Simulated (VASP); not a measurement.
LiF (rock salt): the cohesive energy from VASP (plane waves, PAW) at several levels of theory. Atoms are spin-polarised in a large box without symmetry, with the spin fixed by Hund's rule, and may not be in the lowest state of each functional; no zero-point energy is added.

| level | cohesive energy (eV/atom) | error against measurement |
|---|---|---|
| LDA | 4.94 | +10.8 % |
| PBE | 4.33 | -3.0 % |
| PBEsol | 4.48 | +0.4 % |
| RPBE | 4.11 | -7.9 % |
| r2SCAN | 4.44 | -0.4 % |

Measured: 4.46 eV/atom at 0 K (as given by Daniel Mejia-Rodriguez et al., Physical Review B (2018), arXiv:1807.09216; static lattice: zero-point vibration energy added).

The cell of the LDA run:

```
CELL_PARAMETERS angstrom
      0.00000     1.95669     1.95669
      1.95669     0.00000     1.95669
      1.95669     1.95669     0.00000
ATOMIC_POSITIONS crystal
  Li 0.00000 0.00000 0.00000
  F  0.50000 0.50000 0.50000
```

Only levels that ran to the end are used. Left out are those held back, those with too coarse a band path, GW runs whose mesh misses a band edge, hybrids' fits of cells that aren't cubic and levels without matching references; a question may draw on a part of the rest.
